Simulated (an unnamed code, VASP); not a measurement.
**Cross-check of BeS between VASP and the unnamed code**

Wanted: the spread between two codes on one cell, functional and k mesh. The cell is taken from a series of runs on this material, whose earlier steps may have relaxed, scaled, displaced or heated it; both programs get it as it stands.

Method: plane waves, with VASP 6.6.1 beside it; BLYP with D3(BJ), in the unnamed code.

## 1. The structure

The structure is cubic, space group F-43m (No. 216). Conventional cell: a = 4.850 Å, b = 4.850 Å, c = 4.850 Å, α = 90.00°, β = 90.00°, γ = 90.00°. Nearest to Be lie 4 S at 2.10 Å. S has 4 Be at 2.10 Å nearest. Farther neighbours and most contacts between anions are not listed.

## 2. The unnamed code: relaxation of cell and atoms, BLYP with D3(BJ)

The unnamed code runs on its default PAW (the set named soft_2) files.

The relaxed volume is the usual yardstick between codes: in a stiff, nearly cubic crystal its relative difference is about their pressure difference at one cell divided by the bulk modulus.

input.yaml reads:

```yaml
crystal:
  lattice:
    - [0.0, 2.425, 2.425]
    - [2.425, 0.0, 2.425]
    - [2.425, 2.425, 0.0]
  atoms:
    - { symbol: Be, position: [0.0, 0.0, 0.0] }
    - { symbol: S, position: [0.25, 0.25, 0.25] }
kpoints:
  mp_grid: { grid: [8, 8, 8] }
hamiltonian:
  xc: blyp
  dispersion: d3bj
scf:
  occupations: { method: gaussian, width: 0.02 }
output:
  forces: true
  stress: true
  eigenvalues: true
relax:
  adjacent_minimum: "off"
  f_tol: 0.005
  max_steps: 60
  cell: { stress_tol: 0.03 }
```

Run with:

```sh
dft run input.yaml --threads 4 --pin off --max-ram 8192MiB --backend cpu --events-out ev --progress --plain --runs-dir out
```

Numbers of over 12 decimals in the logs are rounded to 6 here.

Output:

```text
Engine: dft, aarch64-unknown-linux-gnu
Pseudopotentials: kind: paw
Pseudopotential: Be, paw, valence charge 2, recommended cutoff 420 eV (normal), Be.paw
Pseudopotential: S, paw, valence charge 6, recommended cutoff 420 eV (normal), S.paw
Functional definition: BLYP
  parameter beta = 0.0042
  parameter a = 0.04918
  parameter b = 0.132
  parameter c = 0.2533
  parameter d = 0.349
  exchange = b88_x(beta = beta)
  correlation = lyp_c(a = a, b = b, c = c, d = d)
Crystal: 2 atoms, lattice volume = 28.521 Å³
Basis set: ecut = 420 eV, 537 PW (Γ), exchange–correlation on 48×48×48 points (8 copies of the dense FFT grid, shifted against one another)
Bands: 8, of which v1, the nominal top of the filled ones, is band 4 counted from 1 (3 counted from 0)
Symmetry: 24 space group operations
Space group: F-43m (ITA 216), of the structure as read, at distance tolerance 3.1e-5 Å
k-points: 29 of 512 (time reversal used)
Non-local potential: Be, projectors of the file, l = 0: 2, l = 1: 2, l = 2: 1
Non-local potential: S, projectors of the file, l = 0: 2, l = 1: 2, l = 2: 2
PAW form: soft (Blöchl's): semilocal exchange-correlation on the pseudo side does not see the compensation charge
PAW frozen core: Be, regenerated for the run's functional, and the local potential with it (the file was generated under x = pbe(κ = 0.804, μ = 0.219515), c = pbe(β = 0.066725))
PAW frozen core: S, regenerated for the run's functional, and the local potential with it (the file was generated under x = pbe(κ = 0.804, μ = 0.219515), c = pbe(β = 0.066725))
PAW one-centre angular grid: Be, 110 points (default); XC on 64 Gauss nodes
PAW one-centre angular grid: S, 110 points (default); XC on 64 Gauss nodes
Initial density: superposition of atomic densities (neutral atoms: chi_scale 0, normalization atom), corrected by the library's trained network
Initial wavefunctions: pseudopotential atomic-orbital guess
Functional: x = b88, c = lyp
SCF iter   1: F=—  HF=-1003.163351 eV  |F-HF|=—  |Δ(HF+E_count)|=         —  Δρ=8.43e-3  dr2=2.64e-2  ethr=1.77e-3  ⟨swp⟩=5.4  Hψ=1932  notcnv=0
preconditioner: auto → none  [insulator: Δε(μ)=3.497 eV  Ē_g=12.926 eV  σ=0.020 eV  W_gap=1.00  n_scr=0 (ndim 8)  ℏωp=19.7 eV  f_vac=0.000  D(μ)=0.00/eV (n_scr^D=0)  ε∞_Penn≈3.3]
SCF iter   2: F=—  HF=-1003.153752 eV  |F-HF|=—  |Δ(HF+E_count)|=   9.60e-3  Δρ=1.95e-3  dr2=1.08e-3  ethr=3.30e-4  ⟨swp⟩=2.9  Hψ=687  notcnv=0
SCF iter   3: F=—  HF=-1003.153337 eV  |F-HF|=—  |Δ(HF+E_count)|=   4.15e-4  Δρ=7.58e-4  dr2=1.28e-4  ethr=1.36e-5  ⟨swp⟩=2.6  Hψ=344  notcnv=0
SCF iter   4: F=—  HF=-1003.153287 eV  |F-HF|=—  |Δ(HF+E_count)|=   5.02e-5  Δρ=1.72e-4  dr2=5.40e-6  ethr=1.60e-6  ⟨swp⟩=2.0  Hψ=348  notcnv=0
SCF iter   5: F=—  HF=-1003.153298 eV  |F-HF|=—  |Δ(HF+E_count)|=   1.15e-5  Δρ=2.55e-5  dr2=1.21e-7  ethr=6.75e-8  ⟨swp⟩=2.8  Hψ=367  notcnv=0
SCF iter   6: F=-1003.153298 eV  HF=-1003.153298 eV  |F-HF|=2.19e-10  |Δ(HF+E_count)|=   1.69e-8  Δρ=1.93e-6  dr2=7.68e-10  ethr=1.25e-9  ⟨swp⟩=5.0  Hψ=1183  notcnv=0
SCF 1 converged in 6 iterations: F = -1003.153298 eV  dr2 = 7.68e-10
  greatest PAW one-centre occupation: 0.845 electrons in one spin orbital (limit 2), on the S atom at site 1 (counted from 0), in its partial waves of l = 0
relax step   1: F+E_penalty+E_count = -1003.15329822 eV  Δ(F+E_penalty+E_count) = +0.000e0 eV  max|allowed force component| = 1.764e-16 eV/Å  Δτ_max = 0.0000 Å  P = -3.085 GPa  Ω = 28.521 Å³  (6 SCF iters, dr2 threshold 1.00e-7 eV, accepted)
[...]
relax step   2: F+E_penalty+E_count = -1003.16063051 eV  Δ(F+E_penalty+E_count) = -7.332e-3 eV  max|allowed force component| = 6.129e-17 eV/Å  Δτ_max = 0.0000 Å  P = -1.333 GPa  Ω = 27.995 Å³  energy of the carried Pulay correction = +4.180e-5 eV  (4 SCF iters, dr2 threshold 2.00e-7 eV, accepted)
[...]
relax step   3: F+E_penalty+E_count = -1003.16221561 eV  Δ(F+E_penalty+E_count) = -1.585e-3 eV  max|allowed force component| = 8.327e-17 eV/Å  Δτ_max = 0.0000 Å  P = +0.062 GPa  Ω = 27.608 Å³  energy of the carried Pulay correction = +7.308e-5 eV  (4 SCF iters, dr2 threshold 2.00e-7 eV, accepted)
[...]
relax step   4: F+E_penalty+E_count = -1003.16221748 eV  Δ(F+E_penalty+E_count) = -1.867e-6 eV  max|allowed force component| = 5.782e-17 eV/Å  Δτ_max = 0.0000 Å  P = -0.001 GPa  Ω = 27.625 Å³  energy of the carried Pulay correction = +7.169e-5 eV  (3 SCF iters, dr2 threshold 9.71e-9 eV, accepted)
[...]
relax step   5: F+E_penalty+E_count = -1003.16215218 eV  Δ(F+E_penalty+E_count) = +6.530e-5 eV  max|allowed force component| = 7.748e-17 eV/Å  Δτ_max = 0.0000 Å  P = -0.003 GPa  Ω = 27.625 Å³  stress off target by 2.76e-3 GPa  SCF on the basis re-selected at this cell (its energy is not comparable with the rows above)  (5 SCF iters)
basis re-selected at this cell: Δ(F+E_penalty+E_count) = +6.530e-5 eV, ΔP = -0.002 GPa vs the last step (what re-selecting the basis moved, of the pressure what is left beyond the Pulay correction that the steps carried, after the strain that the cell walked since its last selection, with what the two solves' SCF thresholds leave and, on support functions, any second-order correction that the steps lacked; it is no m [...]
SCF converged after 5 iterations
Free energy (F): -1003.162152 eV
Harris-Foulkes:  -1003.162152 eV  (|F-HF|=1.14e-13)
Internal energy: -1003.162152 eV  (E = F + TS)
E sigma→0 (E₀):  -1003.162152 eV
Fermi energy:    7.730597 eV
--- Per-component energies (eV) ---
  E_band       = 6.932394
  E_kinetic    = 130.909704
  E_local      = -115.107535  (includes V_loc(G=0)·N_el)
  E_nonlocal   = 33.968125
  E_hartree    = 35.620621
  E_xc         = -116.564690
  E_vxc        = -106.897582  (∫ρ·V_xc dr)
  E_paw        = -666.664048  (= ΣΔE_a)
  E_vpaw       = -7.181564  (= ΣTr[D̂ρ^β])
  E_aug_tail   = 0.000001  (compensation charges beyond the density's cutoff)
  E_ewald      = -304.036916
  E_disp       = -1.305119  (pairwise vdW)
  E_core_change = 0.017704  (= ΣΔE_core)
  E_smearing   = -0.000000  (= −TS)
  E_closure    = 0.000000  (closes the sum)
  Σ components = -1003.162152   (vs F -1003.162152, Δ=0.00e0)
--- Forces (eV/Å), atoms counted from 1 ---
  atom   1  Be     0.00000000    -0.00000000    -0.00000000
  atom   2  S     -0.00000000    -0.00000000    -0.00000000
  max |Σ_I F_I| component: 2.52e-16 eV/Å
--- Stress (GPa, compression-positive) ---
       -0.002761      -0.000000      -0.000000
       -0.000000      -0.002761       0.000000
       -0.000000       0.000000      -0.002761
  P = ⅓ Tr σ = -0.0028 GPa (-0.028 kbar)
--- Band table (eV; the first three rows and the last of 29) ---
  k-point 0: bands = ["-7.7613", "6.0742", "6.0742", "6.0742", "11.8109", "11.8109", "11.8109", "12.4692"]
  k-point 1: bands = ["-7.5796", "4.8754", "5.8695", "5.8695", "11.8720", "12.1759", "12.1759", "13.6352"]
  k-point 2: bands = ["-7.0784", "2.7481", "5.4616", "5.4616", "11.8635", "12.7381", "12.7381", "15.7507"]
  k-point 28: bands = ["-5.4870", "1.7796", "2.1402", "2.6768", "12.7830", "14.2648", "14.7557", "15.1568"]
--- Relaxed structure (4 steps of the walk, 4 accepted, 1 SCFs on fresh bases) ---
  F+E_penalty+E_count = -1003.16215218 eV   max|allowed force component| = 7.748e-17 eV/Å   (the final SCF, on the basis selected at the relaxed cell)
  cell:  # Å, volume = 27.6254 Å³
    - [0, 2.399345, 2.399345]
    - [2.399345, 0, 2.399345]
    - [2.399345, 2.399345, 0]
  atoms:
    - { symbol: Be, position: [0, 0, 0] }
    - { symbol: S, position: [0.25, 0.25, 0.25] }
```

Elapsed: 1.7 s, on 4 threads of Arm Neoverse V1, shared host; peak memory 0.29 GiB.

The column dr2 measures how far the density is from self-consistency, as an energy; F and HF (Harris–Foulkes) agree once it is small.

## 3. VASP: relaxation of cell and atoms, BLYP with D3(BJ)

The same cell, functional (in two slightly different forms), mesh and smearing now go to VASP, with its own data sets.

Lines of VASP's logs that name or quote its potential files are left out.

INCAR reads:

```
PREC = Accurate
ENCUT = 600
EDIFF = 1E-6
ISMEAR = 0
SIGMA = 0.02
LREAL = False
LASPH = True
NELM = 60
ALGO = Normal
ISIF = 3
LWAVE = False
LCHARG = False
GGA = B5
ALDAX = 1.0
AGGAX = 1.0
AGGAC = 1.0
ALDAC = 0.0
IVDW = 12
VDW_S6 = 1.0
VDW_S8 = 2.6996
VDW_A1 = 0.4298
VDW_A2 = 4.2359
IBRION = 2
NSW = 80
EDIFFG = -0.005
```

POSCAR reads:

```
BeS
1.0
    0.0000000000      2.4250000000      2.4250000000
    2.4250000000      0.0000000000      2.4250000000
    2.4250000000      2.4250000000      0.0000000000
Be S
1 1
Direct
    0.0000000000      0.0000000000      0.0000000000
    0.2500000000      0.2500000000      0.2500000000
```

KPOINTS reads:

```
Automatic mesh
0
Gamma
  8 8 8
```

Potentials, in the order of the species: Be and S (PBE family, release 64).

Run with:

```sh
mpirun -np 1 vasp_std > vasp.out
```

Output:

```text
[banner, memory and clock lines left out]
POSCAR found type information on POSCAR BeS
 POSCAR found :  2 types and       2 ions
|                                                                             |
|                                                                             |
|     You enforced a specific xc type in the INCAR file but a different       |
|     [... a line on the potential file left out ...]
|     I HOPE YOU KNOW WHAT YOU ARE DOING!                                     |
|                                                                             |

 LDA part: xc-table for (Slater(with rela. corr.)+VWN5), standard interpolation
 POSCAR, INCAR and KPOINTS ok, starting setup
 FFT: planning ... GRIDC
 FFT: planning ... GRID_SOFT
 FFT: planning ... GRID
 WAVECAR not read
 entering main loop
N       E                     dE             d eps       ncg     rms          rms(c)
DAV:   1     0.256437125248E+02    0.25644E+02   -0.42380E+03   464   0.950E+02
DAV:   2    -0.861685918231E+01   -0.34261E+02   -0.33076E+02   720   0.133E+02
DAV:   3    -0.939911577917E+01   -0.78226E+00   -0.78226E+00   552   0.257E+01
DAV:   4    -0.940289158653E+01   -0.37758E-02   -0.37758E-02   784   0.207E+00
DAV:   5    -0.940289394782E+01   -0.23613E-05   -0.23613E-05   552   0.392E-02    0.514E+00
DAV:   6    -0.923027580645E+01    0.17262E+00   -0.26597E-01   464   0.304E+00    0.389E+00
DAV:   7    -0.918038410125E+01    0.49892E-01   -0.18015E-01   672   0.281E+00    0.177E+00
DAV:   8    -0.918119141225E+01   -0.80731E-03   -0.12430E-02   608   0.751E-01    0.186E-01
DAV:   9    -0.918105436057E+01    0.13705E-03   -0.65728E-04   512   0.217E-01    0.774E-02
DAV:  10    -0.918108901863E+01   -0.34658E-04   -0.89842E-05   656   0.857E-02    0.101E-02
DAV:  11    -0.918109147922E+01   -0.24606E-05   -0.10651E-05   536   0.237E-02    0.166E-02
DAV:  12    -0.918109143823E+01    0.40986E-07   -0.95219E-07   392   0.643E-03
   1 F= -.10441719E+02 E0= -.10441719E+02  d E =-.104417E+02
       N       E                     dE             d eps       ncg     rms          rms(c)
DAV:   1    -0.917981852109E+01    0.12730E-02   -0.10707E+00   480   0.717E+00    0.209E+00
DAV:   2    -0.913599870850E+01    0.43820E-01   -0.12296E-01   568   0.205E+00    0.706E-01
DAV:   3    -0.913091712917E+01    0.50816E-02   -0.26048E-02   608   0.945E-01    0.478E-01
DAV:   4    -0.913079475080E+01    0.12238E-03   -0.24775E-04   544   0.142E-01    0.386E-01
DAV:   5    -0.913060188659E+01    0.19286E-03   -0.40326E-04   552   0.163E-01    0.488E-02
DAV:   6    -0.913059592478E+01    0.59618E-05   -0.11328E-05   528   0.311E-02    0.481E-02
DAV:   7    -0.913059632251E+01   -0.39772E-06   -0.10572E-06   528   0.113E-02
   2 F= -.10451277E+02 E0= -.10451277E+02  d E =-.955762E-02
       N       E                     dE             d eps       ncg     rms          rms(c)
DAV:   1    -0.914551702797E+01   -0.14921E-01   -0.42649E-02   480   0.141E+00    0.394E-01
DAV:   2    -0.914376678921E+01    0.17502E-02   -0.49447E-03   568   0.414E-01    0.140E-01
DAV:   3    -0.914355765121E+01    0.20914E-03   -0.10631E-03   608   0.190E-01    0.844E-02
DAV:   4    -0.914355049132E+01    0.71599E-05   -0.10787E-05   544   0.293E-02    0.675E-02
DAV:   5    -0.914353789201E+01    0.12599E-04   -0.14487E-05   552   0.308E-02    0.111E-02
DAV:   6    -0.914353814849E+01   -0.25648E-06   -0.36219E-07   264   0.587E-03
   3 F= -.10451949E+02 E0= -.10451949E+02  d E =-.102298E-01
[... lines that VASP prints between these steps are left out, but for these:]
 reached required accuracy - stopping structural energy minimisation
```

OUTCAR, selected parts (step 3):

```text
 ion  position               nearest neighbor table
   1  0.000  0.000  0.000-   2 2.10   2 2.10   2 2.10   2 2.10
   2  0.250  0.250  0.250-   1 2.10   1 2.10   1 2.10   1 2.10

----------------------------------------------------------------------------------------

  volume of cell :      28.5210

  direct lattice vectors                    reciprocal lattice vectors
     0.000000000  2.425000000  2.425000000    -0.206185567  0.206185567  0.206185567
     2.425000000  0.000000000  2.425000000     0.206185567 -0.206185567  0.206185567
     2.425000000  2.425000000  0.000000000     0.206185567  0.206185567 -0.206185567

 Following reciprocal coordinates:
            Coordinates               Weight
  0.000000  0.000000  0.000000      1.000000
  0.125000  0.000000  0.000000      8.000000
  0.250000  0.000000  0.000000      8.000000
  0.375000  0.000000  0.000000      8.000000
  0.500000  0.000000  0.000000      4.000000
  0.125000  0.125000  0.000000      6.000000
  0.250000  0.125000  0.000000     24.000000
  0.375000  0.125000  0.000000     24.000000
  0.500000  0.125000  0.000000     24.000000
 -0.375000  0.125000  0.000000     24.000000
 -0.250000  0.125000  0.000000     24.000000
 -0.125000  0.125000  0.000000     12.000000
  0.250000  0.250000  0.000000      6.000000
  0.375000  0.250000  0.000000     24.000000
  0.500000  0.250000  0.000000     24.000000
[...]
3       4.2818      2.00000
      4       4.2818      2.00000
      5      10.7330      0.00000
      6      11.6137      0.00000
      7      11.6137      0.00000
      8      14.6312      0.00000

 k-point     4 :       0.3750    0.0000    0.0000
  band No.  band energies     occupation
      1      -7.6078      2.00000
      2      -0.2303      2.00000
      3       3.9526      2.00000
      4       3.9526      2.00000
      5      10.7027      0.00000
      6      11.6900      0.00000
      7      11.6900      0.00000
      8      16.1640      0.00000

 k-point     5 :       0.5000    0.0000    0.0000
  band No.  band energies     occupation
      1      -7.2705      2.00000
      2      -0.9723      2.00000
      3       3.8325      2.00000
      4       3.8325      2.00000
      5      10.6863      0.00000
      6      11.6154      0.00000
      7      11.6154      0.00000
      8      16.6047      0.00000

 k-point     6 :       0.1250    0.1250    0.0000
  band No.  band energies     occupation
      1      -8.6937      2.00000
      2       3.9495      2.00000
      3       4.2930      2.00000
      4       4.2930      2.00000
      5      10.2559      0.00000
      6      11.6573      0.00000
      7      11.6573      0.00000
      8      12.3963      0.00000

 [... further k-points ...]

------------------------ aborting loop because EDIFF is reached ----------------------------------------

 Edisp (eV)   -1.30841

 E8    (eV) :    -0.8752

  FORCE on cell =-STRESS in cart. coord.  units (eV):
  Direction    XX          YY          ZZ          XY          YZ          ZX
  --------------------------------------------------------------------------------------
  augment   -17.06821   -17.06821   -17.06821    -0.00000    -0.00000    -0.00000
  -------------------------------------------------------------------------------------
  Total      -0.00034    -0.00034    -0.00034    -0.00000     0.00000    -0.00000
  in kB      -0.01963    -0.01963    -0.01963    -0.00000     0.00000    -0.00000
  external pressure =       -0.02 kB  Pullay stress =        0.00 kB

 VOLUME and BASIS-vectors are now :
 -----------------------------------------------------------------------------
  energy-cutoff  :      600.00
  volume of cell :       27.56
      direct lattice vectors                 reciprocal lattice vectors
     0.000000000  2.397413440  2.397413440    -0.208558103  0.208558103  0.208558103
     2.397413440  0.000000000  2.397413440     0.208558103 -0.208558103  0.208558103
     2.397413440  2.397413440  0.000000000     0.208558103  0.208558103 -0.208558103

 POSITION                                       TOTAL-FORCE (eV/Angst)
 -----------------------------------------------------------------------------------
      0.00000      0.00000      0.00000         0.000000      0.000000      0.000000
      1.19871      1.19871      1.19871        -0.000000     -0.000000     -0.000000
 -----------------------------------------------------------------------------------
    total drift:                               -0.000000     -0.000000     -0.000000

  FREE ENERGIE OF THE ION-ELECTRON SYSTEM (eV)
  ---------------------------------------------------
  free  energy   TOTEN  =       -10.4519488274 eV

  energy  without entropy=      -10.4519488274  energy(sigma->0) =      -10.45194883

 reached required accuracy - stopping structural energy minimisation

[... 18 further parts left out ...]
```

## 4. Differences

Known differences besides the potentials themselves: the cutoff is 420 eV in the unnamed code and 600 eV in VASP; the unnamed code makes its cores anew for this functional, VASP keeps those of its PBE data sets; VASP's log shows a relativistic correction to its local exchange, the unnamed code's none; the unnamed code adds a Pulay correction to the stress that steers its cell, VASP none. Total energies have different zeros and are not compared.

The two programs side by side:

| quantity | unnamed code | VASP | difference |
| --- | --- | --- | --- |
| volume (Å³) | 27.63 | 27.56 | +0.24 % |
| edge a after relaxation, in the typed setting (Å) | 3.393 | 3.390 | +0.08 % |

## 5. Outcome

| Quantity | Value |
| --- | --- |
| difference in volume (relaxation of cell and atoms, BLYP with D3(BJ)) | 0.24 % |

The difference in volume is 0.24 % (relaxation of cell and atoms, BLYP with D3(BJ)), within the 1.2 % picked in this series as the mark of a large difference, as far as the stopping tolerances let one tell. Such differences can come from data sets, numerical settings and the points named under the comparisons, not from the functional's error against experiment.

[Lines on the potential files, build, host, timing and source positions are cut from VASP's logs without a mark.]

[Logs are printed without paths, hosts, clocks, repeated set-up lines and the standing remarks that a program may print on its own settings, such as how far it seeks lower states.]

[Hosts, paths, dates, database ids (printed as entryN), source tags and the programs' standing remarks are cut or masked in the printed files.]

[VASP runs that did not converge can be left out without a line of their own.]
